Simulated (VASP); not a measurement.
# LuSb (Fm-3m) in VASP: notebook, part 2 of 2

VASP 6.6.1.

## (4) Relaxation of the atoms, LDA

This run uses another cell than the first one, of 16.85 Å³/atom.

INCAR reads:

```
ALGO = Normal ; EDIFF = 1E-6
EDIFFG = -0.01 ; ENCUT = 520
GGA = CA ; IBRION = 2
ISIF = 2 ; ISMEAR = -1
LASPH = T ; LCHARG = F
LREAL = F ; LWAVE = F
NELM = 100 ; NSW = 50
PREC = Accurate ; SIGMA = 0.05
```

KPOINTS reads:

```
k-points
0
Gamma
  10 10 10
```

POSCAR reads:

```
LuSb
1.0
    0.0000000000      2.5634709186      2.5634709186
    2.5634709186      0.0000000000      2.5634709186
    2.5634709186      2.5634709186      0.0000000000
Lu Sb
1 1
Direct
    0.0000000000      0.0000000000      0.0000000000
    0.5000000000      0.5000000000      0.5000000000
```

Potentials or basis: VASP PAW PBE potentials, release 64 (Lu, Sb).

The run is started by

```sh
$ cat potpaw_PBE.64/Lu/POTCAR potpaw_PBE.64/Sb/POTCAR > POTCAR
$ mpirun -np 1 vasp_std > vasp.out
```

OUTCAR:

```text
EDIFF = 1E-6
   EDIFFG = -0.01
   ENCUT = 520
   GGA = CA
   IBRION = 2
   ISIF = 2
   ISMEAR = -1
   LASPH = T
   LREAL = F
   NELM = 100
   NSW = 50
   PREC = Accurate

 ion  position               nearest neighbor table
   1  0.000  0.000  0.000-   2 2.56   2 2.56   2 2.56   2 2.56   2 2.56   2 2.56
   2  0.500  0.500  0.500-   1 2.56   1 2.56   1 2.56   1 2.56   1 2.56   1 2.56

  LATTYP: Found a face centered cubic cell.
 ALAT       =     5.1269418372

  Lattice vectors:

 A1 = (   0.0000000000,   2.5634709186,   2.5634709186)
 A2 = (   2.5634709186,   0.0000000000,   2.5634709186)
 A3 = (   2.5634709186,   2.5634709186,   0.0000000000)

Analysis of symmetry for initial positions (statically):
=====================================================================
 Subroutine PRICEL returns:
 Original cell was already a primitive cell.

 Routine SETGRP: Setting up the symmetry group for a
 face centered cubic supercell.

 Subroutine GETGRP returns: Found 48 space group operations
 (whereof 48 operations were pure point group operations)
 out of a pool of 48 trial point group operations.

The static configuration has the point symmetry O_h .

Analysis of symmetry for dynamics (positions and initial velocities):
=====================================================================
 Subroutine PRICEL returns:
 Original cell was already a primitive cell.

 Routine SETGRP: Setting up the symmetry group for a
 face centered cubic supercell.

 Subroutine GETGRP returns: Found 48 space group operations
 (whereof 48 operations were pure point group operations)
 out of a pool of 48 trial point group operations.

The dynamic configuration has the point symmetry O_h .

[... 111 lines left out ...]
   EMIN   =  10.00;   EMAX   =-10.00  energy-range for DOS
   EFERMI =   0.00;   METHOD = LEGACY
   ISMEAR =    -1;   SIGMA  =   0.05  broadening in eV -4-tet -1-fermi 0-gaus
   EFERMI_NEDOS =   21; number of points for ismear=-14 and -15
   IALGO  =     38    algorithm
   IMIX   =      4    mixing-type and parameters
     AMIX     =   0.40;   BMIX     =  1.00
     AMIX_MAG =   1.60;   BMIX_MAG =  1.00
  volume/ion in A,a.u.               =      16.85       113.68
  Fermi-wavevector in a.u.,A,eV,Ry     =   1.574987  2.976293 33.750377  2.480583
  Thomas-Fermi vector in A             =   2.676038
   LORBIT       =      0    0 simple, 1 ext, 2 COOP (PROOUT), +10 PAW based schemes
   GGA     = CA    functional components
   LHFCALC =     F    Hartree Fock is set to
   AEXX    =    0.0000 exact exchange contribution
   IVDW    =     0    specifies the selected vdW correction
   LEPSILON=     F    determine dielectric tensor
   LRPA    =     F    only Hartree local field effects (RPA)
 conjugate gradient relaxation of ions
 non-spin polarized calculation
  energy-cutoff  :      520.00
  volume of cell :       33.69
 maximum number of plane-waves:       934
   NGX = 13   NGY = 13   NGZ = 13

 number of electron      30.0000003 magnetization

 Free energy of the ion-electron system (eV)
  ---------------------------------------------------
  ext. energy  EPLUGINS =         0.00000000
  ---------------------------------------------------
  free energy    TOTEN  =        -8.96664555 eV

  energy without entropy =       -8.96234778  energy(sigma->0) =       -8.96449667

 E-fermi :   9.5363     XC(G=0): -13.1884

 val. band max:        9.3767153789   @ k =   0.4000   0.4000   0.0000
 cond. band min:       9.5559040568   @ k =   0.5000   0.5000   0.0000
 fundamental gap:      0.1791886779
 Fermi energy:         9.5363199923

 k-point     1 :       0.0000    0.0000    0.0000
  band No.  band energies     occupation
      1     -45.7635      2.00000
      2     -16.7852      2.00000
      3     -16.7852      2.00000
      4     -16.7852      2.00000
      5      -3.6060      2.00000
      6       4.6748      2.00000
[... 505 lines left out ...]
      6       4.5715      2.00000
[... 11 lines left out ...]
     18      14.9263      0.00000
     19      15.5991      0.00000

 [... further k-points ...]

------------------------ aborting loop because EDIFF is reached ----------------------------------------

  FORCE on cell =-STRESS in cart. coord.  units (eV):
  Direction    XX          YY          ZZ          XY          YZ          ZX
  --------------------------------------------------------------------------------------
  -------------------------------------------------------------------------------------
  Total       16.2951610     16.2951610     16.2951610      0.0000000      0.0000000      0.0000000
  in kB      774.9149805    774.9149805    774.9149805      0.0000000      0.0000000      0.0000000
  external PRESSURE =     774.9149805 kB  Pullay stress =       0.0000000 kB

 VOLUME and BASIS-vectors are now :
 -----------------------------------------------------------------------------
  energy-cutoff  :      520.00
  volume of cell :       33.69
      direct lattice vectors                 reciprocal lattice vectors
     0.000000000  2.563470919  2.563470919    -0.195048048  0.195048048  0.195048048
     2.563470919  0.000000000  2.563470919     0.195048048 -0.195048048  0.195048048
     2.563470919  2.563470919  0.000000000     0.195048048  0.195048048 -0.195048048

 POSITION                                       TOTAL-FORCE (eV/Angst)
 -----------------------------------------------------------------------------------
      0.00000      0.00000      0.00000         0.000000     -0.000000      0.000000
      2.56347      2.56347      2.56347        -0.000000      0.000000     -0.000000
 -----------------------------------------------------------------------------------
    total drift:                               -0.000000     -0.000000      0.000000

  FREE ENERGIE OF THE ION-ELECTRON SYSTEM (eV)
  ---------------------------------------------------
  free  energy   TOTEN  =        -8.9666455503 eV

  energy  without entropy=       -8.9623477826  energy(sigma->0) =       -8.96449667

 reached required accuracy - stopping structural energy minimisation
```

OSZICAR:

```text
N       E                     dE             d eps       ncg     rms          rms(c)
DAV:   1     0.126747725582E+03    0.12675E+03   -0.12115E+04  2232   0.494E+03
DAV:   2     0.704462654214E+00   -0.12604E+03   -0.12202E+03  1881   0.431E+02
DAV:   3    -0.888863027667E+01   -0.95931E+01   -0.94482E+01  2025   0.929E+01
DAV:   4    -0.938629500784E+01   -0.49766E+00   -0.49435E+00  2790   0.178E+01
DAV:   5    -0.939903458002E+01   -0.12740E-01   -0.12733E-01  2144   0.271E+00    0.750E+00
DAV:   6    -0.902641540159E+01    0.37262E+00   -0.17980E+00  2377   0.640E+01    0.397E+00
DAV:   7    -0.897658566557E+01    0.49830E-01   -0.25726E-01  2833   0.106E+01    0.199E+00
DAV:   8    -0.896680586971E+01    0.97798E-02   -0.31770E-02  3070   0.159E+00    0.352E-01
DAV:   9    -0.896670958560E+01    0.96284E-04   -0.30057E-03  2804   0.144E+00    0.158E-01
DAV:  10    -0.896665544741E+01    0.54138E-04   -0.89747E-04  2680   0.755E-01    0.488E-02
DAV:  11    -0.896664709883E+01    0.83486E-05   -0.79639E-05  2568   0.822E-02    0.219E-02
DAV:  12    -0.896664564202E+01    0.14568E-05   -0.92794E-06  2655   0.689E-02    0.415E-03
DAV:  13    -0.896664555026E+01    0.91760E-07   -0.14779E-06  1403   0.221E-02
   1 F= -.89666456E+01 E0= -.89644967E+01  d E =-.896665E+01
```

CONTCAR:

```text
LuSb
   1.00000000000000
     0.0000000000000000    2.5634709186000002    2.5634709186000002
     2.5634709186000002    0.0000000000000000    2.5634709186000002
     2.5634709186000002    2.5634709186000002    0.0000000000000000
  Lu              Sb
     1     1
Direct
     0.0000000000000000    0.0000000000000000    0.0000000000000000
     0.5000000000000000    0.5000000000000000    0.5000000000000000

  0.00000000E+00  0.00000000E+00  0.00000000E+00
  0.00000000E+00  0.00000000E+00  0.00000000E+00
```

It took 21 s on 1 thread of AMD EPYC 9R45 (Zen 5), shared host; peak memory 0.14 GiB.

What came out:

```yaml
Free_energy: -8.9666 eV
Pressure_after_relaxing: 77.5 GPa
Band_gap_on_the_k_mesh: zero (bands 15 and 16 overlap by 0.95 eV)
```

Final structure:
```
Lu Sb
1.0
     0.00000    2.56347    2.56347
     2.56347    0.00000    2.56347
     2.56347    2.56347    0.00000
Lu Sb
1 1
Cartesian
  0.0000 0.0000 0.0000
  2.5635 2.5635 2.5635
```

Levels at points of the mesh, in eV from the Fermi level:
```tsv
k point	band 11	band 12	band 13	band 14	band 15	band 16	band 17	band 18	band 19
(0.00, 0.00, 0.00)	-4.64	-4.64	0.53	0.53	0.53	2.35	2.35	2.68	2.68
(0.50, 0.00, 0.00)	-4.68	-4.64	-4.61	-3.12	-3.12	3.94	3.94	4.49	4.88
(0.50, 0.50, 0.00)	-4.71	-4.65	-3.85	-2.31	0.02	0.02	4.07	4.66	5.52
```

Caveat: the relaxation stopped at its first step, so nothing moved; the PAW data sets were made with another functional, which shifts forces and pressure a little; spin-orbit coupling is left out, which moves the levels of the heavy elements.

## (5) Summary

```tsv
task	cell	gap on the mesh (eV)	pressure (GPa)
single point	a = 4.298 Å, angles 60.0°, 2 atoms	none	-4.3
relaxation of the atoms	atoms relaxed from a = 3.167 Å, angles 60.0°, 2 atoms	none	340.4
relaxation of the atoms	atoms relaxed from a = 3.625 Å, angles 60.0°, 2 atoms	none	77.5
```

Alike in all rows: level LDA; potentials or basis VASP PAW PBE potentials, release 64 (Lu, Sb); no spin polarisation; k mesh 10 × 10 × 10; cutoff (eV) 520; smearing fermi-dirac 0.05 eV.

Caveats: the PAW data sets were made with another functional, which shifts forces and pressure a little; spin-orbit coupling is left out, which moves the levels of the heavy elements; the relaxation stopped at its first step, so nothing moved (at least some runs); the cell stands under tension (at least some runs).

Absolute energies hang on the potentials; compare differences alone.
